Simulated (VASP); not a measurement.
# K2PdC2 (P-3m1) in VASP: notebook

Runs on K2PdC2. Level: PBEsol. Tasks: single point.

Everything below comes from runs of VASP 6.6.1. Logs are shortened: lines on timing, memory, paths and dates and some standing lists are left out, and cuts for length are marked.

## (1) The cell of the first run

It takes space group P-3m1 (No. 164, trigonal). Conventional cell: a = 5.403 Å, b = 5.403 Å, c = 4.718 Å, α = 90.00°, β = 90.00°, γ = 120.00°. K (site symmetry 3m) has 6 C at 3.15 to 3.51 Å and 3 Pd at 3.39 Å and 6 K at 3.75 to 4.09 Å within 4.2 Å. Within 2.4 Å of Pd (site symmetry -3m) lie 2 C at 1.79 Å. Within 1.5 Å of C (site symmetry 3m) lie 1 C at 1.13 Å.

## (2) Single point, PBEsol

INCAR reads:

```
PREC = Accurate
ENCUT = 600
EDIFF = 1E-6
ISMEAR = 0
SIGMA = 0.05
LREAL = F
LASPH = T
NELM = 120
ALGO = Normal
ISIF = 2
LWAVE = F
LCHARG = T
GGA = PS
LELF = T
LVHAR = T
NBANDS = 26
GGA_COMPAT = F
```

KPOINTS reads:

```
regular mesh
0
Gamma
  9 9 6
```

POSCAR reads:

```
K2PdC2
1.0
    5.4030989962      0.0000000000      0.0000000000
   -2.7015494981      4.6792209898      0.0000000000
    0.0000000000      0.0000000000      4.7182164751
K Pd C
2 1 2
Direct
    0.6666666667      0.3333333333      0.7201982100
    0.3333333333      0.6666666667      0.2798017900
    0.0000000000      0.0000000000      0.0000000000
    0.0000000000      0.0000000000      0.6201967800
    0.0000000000      0.0000000000      0.3798032200
```

Potentials or basis: VASP PAW PBE potentials, release 64 (K_sv, Pd, C).

The run is started by

```bash
cat potpaw_PBE.64/K_sv/POTCAR potpaw_PBE.64/Pd/POTCAR potpaw_PBE.64/C/POTCAR > POTCAR
mpirun -np 1 vasp_std > vasp.out
```

OUTCAR:

```text
PREC = Accurate
   ENCUT = 600
   EDIFF = 1E-6
   ISMEAR = 0
   LREAL = F
   LASPH = T
   NELM = 120
   ISIF = 2
   GGA = PS

 ion  position               nearest neighbor table
   1  0.667  0.333  0.720-   3 3.39   3 3.39   3 3.39   2 3.75   2 3.75   2 3.75
   2  0.333  0.667  0.280-   3 3.39   3 3.39   3 3.39   1 3.75   1 3.75   1 3.75
   3  0.000  0.000  0.000-   4 1.79   5 1.79   1 3.39   2 3.39   2 3.39   1 3.39   1 3.39   2 3.39

   4  0.000  0.000  0.620-   5 1.13   3 1.79
   5  0.000  0.000  0.380-   4 1.13   3 1.79

  LATTYP: Found a hexagonal cell.
 ALAT       =     5.4030989962
 C/A-ratio  =     0.8732426480

  Lattice vectors:

 A1 = (   5.4030989962,   0.0000000000,   0.0000000000)
 A2 = (  -2.7015494981,   4.6792209898,   0.0000000000)
 A3 = (   0.0000000000,   0.0000000000,   4.7182164751)

Analysis of symmetry for initial positions (statically):
=====================================================================
 Subroutine PRICEL returns:
 Original cell was already a primitive cell.

 Routine SETGRP: Setting up the symmetry group for a
 hexagonal supercell.

 Subroutine GETGRP returns: Found 12 space group operations
 (whereof 12 operations were pure point group operations)
 out of a pool of 24 trial point group operations.

The static configuration has the point symmetry D_3d.

Analysis of symmetry for dynamics (positions and initial velocities):
=====================================================================
 Subroutine PRICEL returns:
 Original cell was already a primitive cell.

 Routine SETGRP: Setting up the symmetry group for a
 hexagonal supercell.

 Subroutine GETGRP returns: Found 12 space group operations
 (whereof 12 operations were pure point group operations)
 out of a pool of 24 trial point group operations.

The dynamic configuration has the point symmetry D_3d.

 Subroutine INISYM returns: Found 12 space group operations
 (whereof 12 operations are pure point group operations),
 and found     1 'primitive' translations

----------------------------------------------------------------------------------------

                                     Primitive cell

  volume of cell :     119.2873

  direct lattice vectors                    reciprocal lattice vectors
     5.403098996  0.000000000  0.000000000     0.185078971  0.106855393  0.000000000
    -2.701549498  4.679220990  0.000000000     0.000000000  0.213710787  0.000000000
     0.000000000  0.000000000  4.718216475     0.000000000  0.000000000  0.211944493

  length of vectors
     5.403098996  5.403098996  4.718216475     0.213710787  0.213710787  0.211944493

  position of ions in fractional coordinates (direct lattice)
     0.666666667  0.333333333  0.720198210
     0.333333333  0.666666667  0.279801790
     0.000000000  0.000000000  0.000000000
     0.000000000  0.000000000  0.620196780
     0.000000000  0.000000000  0.379803220

  ion indices of the primitive-cell ions
   primitive index   ion index
                 1           1
                 2           2
                 3           3
                 4           4
                 5           5

----------------------------------------------------------------------------------------

 KPOINTS: regular mesh

Automatic generation of k-mesh.
 Grid dimensions read from file:
 generate k-points for:    9    9    6

 Generating k-lattice:

  Cartesian coordinates                     Fractional coordinates (reciprocal lattice)
     0.020564330  0.011872821  0.000000000     0.111111111  0.000000000  0.000000000
     0.000000000  0.023745643  0.000000000     0.000000000  0.111111111  0.000000000
     0.000000000  0.000000000  0.035324082     0.000000000  0.000000000  0.166666667

  Length of vectors
     0.023745643  0.023745643  0.035324082

  Shift w.r.t. Gamma in fractional coordinates (k-lattice)
     0.000000000  0.000000000  0.000000000

 Subroutine IBZKPT returns following result:
 ===========================================

 Found     62 irreducible k-points:

 Following reciprocal coordinates:
            Coordinates               Weight
  0.000000  0.000000  0.000000      1.000000
  0.111111  0.000000  0.000000      6.000000
  0.222222  0.000000  0.000000      6.000000
  0.333333  0.000000  0.000000      6.000000
  0.444444  0.000000  0.000000      6.000000
  0.111111  0.111111  0.000000      6.000000
[... 16 lines left out ...]
  0.222222  0.111111  0.166667     12.000000
 -0.111111  0.333333  0.166667     12.000000
 [... further k-points ...]
   k-points           NKPTS =     62   k-points in BZ     NKDIM =     62   number of bands    NBANDS=     26
   number of dos      NEDOS =    301   number of ions     NIONS =      5
   total plane-waves  NPLWV =  92160
   dimension x,y,z NGX =    48 NGY =   48 NGZ =   40
   dimension x,y,z NGXF=    96 NGYF=   96 NGZF=   80
   ions per type =               2   1   2
   NGX,Y,Z   is equivalent  to a cutoff of  14.77, 14.77, 14.09 a.u.
[... 38 lines left out ...]
   AEXX    =    0.0000 exact exchange contribution
   IVDW    =     0    specifies the selected vdW correction
   LEPSILON=     F    determine dielectric tensor
   LRPA    =     F    only Hartree local field effects (RPA)
 non-spin polarized calculation
 Gauss-broadening in eV      SIGMA  =   0.05
  energy-cutoff  :      600.00
  volume of cell :      119.29
 maximum number of plane-waves:      4014
 NGX is ok and might be reduce to    48
   NGX = 21   NGY = 21   NGZ = 19

 number of electron      36.0000000 magnetization

 Free energy of the ion-electron system (eV)
  ---------------------------------------------------
  ext. energy  EPLUGINS =         0.00000000
  ---------------------------------------------------
  free energy    TOTEN  =       -25.31669124 eV

  energy without entropy =      -25.31669124  energy(sigma->0) =      -25.31669124

 E-fermi :   1.9153     XC(G=0):  -8.2711

 val. band max:        1.6750804941   @ k =   0.0000   0.0000   0.5000
 cond. band min:       2.6445616597   @ k =   0.4444   0.0000   0.5000
 fundamental gap:      0.9694811657
 Fermi energy:         1.9152558790

 k-point     1 :       0.0000    0.0000    0.0000
  band No.  band energies     occupation
      1     -29.0082      2.00000
      2     -28.9594      2.00000
      3     -12.7554      2.00000
      4     -12.6086      2.00000
      5     -12.6086      2.00000
      6     -12.5158      2.00000
[... 18 lines left out ...]
     25       7.6623      0.00000
     26       7.6625      0.00000

 k-point     2 :       0.1111    0.0000    0.0000
  band No.  band energies     occupation
      1     -29.0068      2.00000
      2     -28.9606      2.00000
      3     -12.7612      2.00000
      4     -12.6139      2.00000
      5     -12.6133      2.00000
      6     -12.5243      2.00000
[... 18 lines left out ...]
     25       7.7442      0.00000
     26       7.8113      0.00000

 k-point     3 :       0.2222    0.0000    0.0000
  band No.  band energies     occupation
      1     -29.0030      2.00000
      2     -28.9642      2.00000
      3     -12.7960      2.00000
      4     -12.6433      2.00000
      5     -12.6243      2.00000
      6     -12.5460      2.00000
[... 18 lines left out ...]
     25       7.4470      0.00000
     26       8.1481      0.00000

 k-point     4 :       0.3333    0.0000    0.0000
  band No.  band energies     occupation
      1     -28.9975      2.00000
      2     -28.9694      2.00000
      3     -12.8584      2.00000
      4     -12.6488      2.00000
      5     -12.6357      2.00000
      6     -12.5525      2.00000
[... 18 lines left out ...]
     25       7.5571      0.00000
     26       8.5602      0.00000
[... 496 lines left out ...]
      1     -29.0018      2.00000
      2     -28.9648      2.00000
      3     -12.7753      2.00000
      4     -12.6428      2.00000
      5     -12.6021      2.00000
      6     -12.5596      2.00000
[... 18 lines left out ...]
     25       7.3503      0.00000
     26       8.1096      0.00000

 k-point    23 :       0.2222    0.1111    0.1667
  band No.  band energies     occupation
      1     -28.9975      2.00000
      2     -28.9688      2.00000
      3     -12.8313      2.00000
      4     -12.6556      2.00000
      5     -12.6052      2.00000
      6     -12.5672      2.00000
[... 18 lines left out ...]
     25       7.7960      0.00000
     26       8.2610      0.00000

 k-point    24 :      -0.1111    0.3333    0.1667
  band No.  band energies     occupation
      1     -28.9975      2.00000
      2     -28.9688      2.00000
      3     -12.8163      2.00000
      4     -12.6805      2.00000
      5     -12.6142      2.00000
      6     -12.5411      2.00000
[... 18 lines left out ...]
     25       7.7224      0.00000
     26       8.0796      0.00000

 [... further k-points ...]

------------------------ aborting loop because EDIFF is reached ----------------------------------------

  FORCE on cell =-STRESS in cart. coord.  units (eV):
  Direction    XX          YY          ZZ          XY          YZ          ZX
  --------------------------------------------------------------------------------------
  -------------------------------------------------------------------------------------
  Total       -1.7490893     -1.7490893     37.3269491      0.0000000      0.0000000      0.0000000
  in kB      -23.4924450    -23.4924450    501.3473608      0.0000000      0.0000000      0.0000000
  external PRESSURE =     151.4541569 kB  Pullay stress =       0.0000000 kB

 VOLUME and BASIS-vectors are now :
 -----------------------------------------------------------------------------
  energy-cutoff  :      600.00
  volume of cell :      119.29
      direct lattice vectors                 reciprocal lattice vectors
     5.403098996  0.000000000  0.000000000     0.185078971  0.106855393  0.000000000
    -2.701549498  4.679220990  0.000000000     0.000000000  0.213710787  0.000000000
     0.000000000  0.000000000  4.718216475     0.000000000  0.000000000  0.211944493

 POSITION                                       TOTAL-FORCE (eV/Angst)
 -----------------------------------------------------------------------------------
      2.70155      1.55974      3.39805         0.000000      0.000000     -0.042805
     -0.00000      3.11948      1.32017        -0.000000      0.000000      0.042805
      0.00000      0.00000      0.00000        -0.000000      0.000000      0.000000
      0.00000      0.00000      2.92622        -0.000000     -0.000000     11.186261
      0.00000      0.00000      1.79199        -0.000000      0.000000    -11.186261
 -----------------------------------------------------------------------------------
    total drift:                                0.000000      0.000000      0.000000

  FREE ENERGIE OF THE ION-ELECTRON SYSTEM (eV)
  ---------------------------------------------------
  free  energy   TOTEN  =       -25.3166912448 eV

  energy  without entropy=      -25.3166912448  energy(sigma->0) =      -25.31669124
```

It took 2.6 min on 1 thread of Intel Xeon 6975P-C (Granite Rapids), shared host; peak memory 0.44 GiB.

What came out:

```
Free energy            : -25.3167 eV
Pressure               : 15.1 GPa
Largest force          : 11.186 eV/Å
Band gap on the k mesh : 0.97 eV (least direct gap 0.98 eV)
```

Forces in eV/Å, atoms in the order of the input:
```
K     0.000   0.000  -0.043
K     0.000   0.000   0.043
Pd    0.000   0.000   0.000
C     0.000   0.000  11.186
C     0.000   0.000 -11.186
```

Levels at points of the mesh, in eV from the valence-band top:
| k point | band 16 | band 17 | band 18 | band 19 | band 20 | band 21 |
| --- | --- | --- | --- | --- | --- | --- |
| (0.00, 0.00, 0.00) | -2.18 | -1.76 | -1.76 | 3.41 | 3.49 | 4.92 |
| (0.00, 0.00, 0.50) | -1.77 | 0.00 | 0.00 | 2.17 | 2.17 | 2.98 |

Caveat: the cell stands under pressure; the PAW data sets were made with another functional, which shifts forces and pressure a little; an odd mesh through Γ misses points on the zone boundary, where band edges can lie.

## (3) Single point, PBEsol

INCAR reads:

```
PREC = Accurate ; ENCUT = 600
EDIFF = 1E-6 ; ISMEAR = 0
SIGMA = 0.05 ; LREAL = F
LASPH = T ; NELM = 120
ALGO = Normal ; ISIF = 2
LWAVE = F ; LCHARG = T
GGA = PS ; LELF = T
LVHAR = T ; NBANDS = 26
GGA_COMPAT = F
```

KPOINTS is that of step 2.

Changes to POSCAR since step 2:

```diff
@@ -2,5 +2,5 @@
 1.0
-    5.4030989962      0.0000000000      0.0000000000
-   -2.7015494981      4.6792209898      0.0000000000
-    0.0000000000      0.0000000000      4.7182164751
+    4.8163956043      0.0000000000      0.0000000000
+   -2.4081978021      4.1711209480      0.0000000000
+    0.0000000000      0.0000000000      5.9377158374
 K Pd C
```

Potentials or basis: VASP PAW PBE potentials, release 64 (K_sv, Pd, C).

The run is started by

```bash
cat potpaw_PBE.64/K_sv/POTCAR potpaw_PBE.64/Pd/POTCAR potpaw_PBE.64/C/POTCAR > POTCAR
mpirun -np 1 vasp_std > vasp.out
```

Wall time 2 min (1 thread of Intel Xeon 6975P-C (Granite Rapids), shared host); peak memory 0.42 GiB.

Results (log left out):

| Item | Value |
| --- | --- |
| Free energy | -25.6333 eV |
| Pressure | -8.0 GPa |
| Largest force | 5.803 eV/Å |
| Band gap on the k mesh | 1.66 eV (least direct gap 1.73 eV) |

Forces on the atoms (eV/Å):
```
K    0.000  0.000  0.075
K    0.000  0.000 -0.075
Pd   0.000  0.000  0.000
C    0.000  0.000 -5.803
C    0.000  0.000  5.803
```

Stress tensor (GPa, compression positive):
```
  2.22   0.00   0.00
  0.00   2.22   0.00
  0.00   0.00 -28.33
```

Levels at points of the mesh, in eV from the valence-band top:
```
           k point  band 16  band 17  band 18  band 19  band 20  band 21
(0.00, 0.00, 0.00)    -1.07    -0.70    -0.70     4.21     4.21     4.37
(0.00, 0.00, 0.50)    -0.71    -0.02    -0.02     2.82     2.82     3.07
```

Caveat: the cell stands under tension; the PAW data sets were made with another functional, which shifts forces and pressure a little; an odd mesh through Γ misses points on the zone boundary, where band edges can lie.

## (4) Single point, PBEsol

INCAR reads:

```
SYSTEM = K2PdC2
PREC = Accurate
ENCUT = 600
EDIFF = 1E-6
ISMEAR = 0
SIGMA = 0.05
LREAL = .False.
LASPH = .True.
NELM = 120
ALGO = Normal
ISIF = 2
LWAVE = .False.
LCHARG = .True.
GGA = PS
LELF = .True.
LVHAR = .True.
NBANDS = 26
GGA_COMPAT = .False.
```

KPOINTS reads:

```
regular mesh
0
Gamma
  9 9 6
  0 0 0
```

Changes to POSCAR since step 3:

```diff
@@ -2,5 +2,5 @@
 1.0
-    4.8163956043      0.0000000000      0.0000000000
-   -2.4081978021      4.1711209480      0.0000000000
-    0.0000000000      0.0000000000      5.9377158374
+    5.2624335418      0.0000000000      0.0000000000
+   -2.6312167709      4.5574011329      0.0000000000
+    0.0000000000      0.0000000000      4.9738245754
 K Pd C
```

The run is started by

```bash
cat potpaw_PBE.64/K_sv/POTCAR potpaw_PBE.64/Pd/POTCAR potpaw_PBE.64/C/POTCAR > POTCAR
mpirun -np 1 vasp_std > vasp.out
```

Run time: 2.4 min. Hardware: 1 thread of Intel Xeon 6975P-C (Granite Rapids), shared host; peak memory 0.4 GiB.

The run converged. Its results:

| Quantity | Value |
| --- | --- |
| Free energy | -26.7793 eV |
| Pressure | 6.3 GPa |
| Largest force | 5.464 eV/Å |
| Band gap on the k mesh | 1.21 eV (least direct gap 1.22 eV) |

Forces in eV/Å, atoms in the order of the input:
```
K    0.000  0.000 -0.019
K    0.000  0.000  0.019
Pd   0.000  0.000  0.000
C    0.000  0.000  5.464
C    0.000  0.000 -5.464
```

Stress tensor (GPa, compression positive):
```
-1.46  0.00  0.00
 0.00 -1.46  0.00
 0.00  0.00 21.70
```

Levels at points of the mesh, in eV from the valence-band top:
| k point | band 16 | band 17 | band 18 | band 19 | band 20 | band 21 |
| --- | --- | --- | --- | --- | --- | --- |
| (0.00, 0.00, 0.00) | -1.83 | -1.42 | -1.42 | 3.79 | 3.98 | 5.34 |
| (0.00, 0.00, 0.50) | -1.43 | 0.00 | 0.00 | 2.44 | 2.44 | 3.35 |

Caveat: the cell stands under pressure; the PAW data sets were made with another functional, which shifts forces and pressure a little; an odd mesh through Γ misses points on the zone boundary, where band edges can lie.

## (5) Single point, PBEsol

INCAR reads:

```
PREC = Accurate
ENCUT = 600
EDIFF = 1E-6
ISMEAR = 0
SIGMA = 0.05
LREAL = False
LASPH = True
NELM = 120
ALGO = Normal
ISIF = 2
LWAVE = False
LCHARG = False
GGA = PS
NBANDS = 26
GGA_COMPAT = False
```

KPOINTS reads:

```
Automatic mesh
0
Gamma
  9 9 6
```

Changes to POSCAR since step 4:

```diff
@@ -2,5 +2,5 @@
 1.0
-    5.2624335418      0.0000000000      0.0000000000
-   -2.6312167709      4.5574011329      0.0000000000
-    0.0000000000      0.0000000000      4.9738245754
+    4.9581348946      0.0000000000      0.0000000000
+   -2.4790674473      4.2938707741      0.0000000000
+    0.0000000000      0.0000000000      5.6030827402
 K Pd C
```

The run is started by

```bash
cat potpaw_PBE.64/K_sv/POTCAR potpaw_PBE.64/Pd/POTCAR potpaw_PBE.64/C/POTCAR > POTCAR
mpirun -np 1 vasp_std > vasp.out
```

It took 2.1 min on 1 thread of Intel Xeon 6975P-C (Granite Rapids), shared host; peak memory 0.42 GiB.

Results (log left out):

```yaml
Free_energy: -26.7290 eV
Pressure: -5.5 GPa
Largest_force: 3.277 eV/Å
Band_gap_on_the_k_mesh: 1.59 eV (least direct gap 1.62 eV)
```

Forces on the atoms (eV/Å):
```
K    0.000  0.000  0.043
K    0.000  0.000 -0.043
Pd   0.000  0.000  0.000
C    0.000  0.000 -3.277
C    0.000  0.000  3.277
```

Stress tensor (GPa, compression positive):
```
  0.91   0.00   0.00
  0.00   0.91   0.00
  0.00   0.00 -18.46
```

Levels at points of the mesh, in eV from the valence-band top:
```csv
k point,band 15,band 16,band 17,band 18,band 19,band 20,band 21,band 22
"(0.00, 0.00, 0.00)",-1.45,-1.23,-0.86,-0.86,4.38,4.78,4.78,4.95
"(0.00, 0.00, 0.50)",-0.87,-0.87,0.00,0.00,2.81,2.81,3.88,4.08
```

Caveat: the cell stands under tension; the PAW data sets were made with another functional, which shifts forces and pressure a little; an odd mesh through Γ misses points on the zone boundary, where band edges can lie.

## (6) Overview

| cell | gap on the mesh (eV) | pressure (GPa) | largest force (eV/Å) |
| --- | --- | --- | --- |
| a = 5.403, b = 5.403, c = 4.718 Å, angles 90.0, 90.0, 120.0°, 5 atoms | 0.97 | 15.1 | 11.19 |
| a = 4.816, b = 4.816, c = 5.938 Å, angles 90.0, 90.0, 120.0°, 5 atoms | 1.66 | -8.0 | 5.80 |
| a = 5.262, b = 5.262, c = 4.974 Å, angles 90.0, 90.0, 120.0°, 5 atoms | 1.21 | 6.3 | 5.46 |
| a = 4.958, b = 4.958, c = 5.603 Å, angles 90.0, 90.0, 120.0°, 5 atoms | 1.59 | -5.5 | 3.28 |

Alike in all rows: task single point; level PBEsol; potentials or basis VASP PAW PBE potentials, release 64 (K_sv, Pd, C); no spin polarisation; k mesh 9 × 9 × 6; cutoff (eV) 600; smearing gaussian 0.05 eV.

Caveats: the PAW data sets were made with another functional, which shifts forces and pressure a little; an odd mesh through Γ misses points on the zone boundary, where band edges can lie; the cell stands under pressure (at least some runs); the cell stands under tension (at least some runs).

Absolute energies hang on the potentials; compare differences alone.
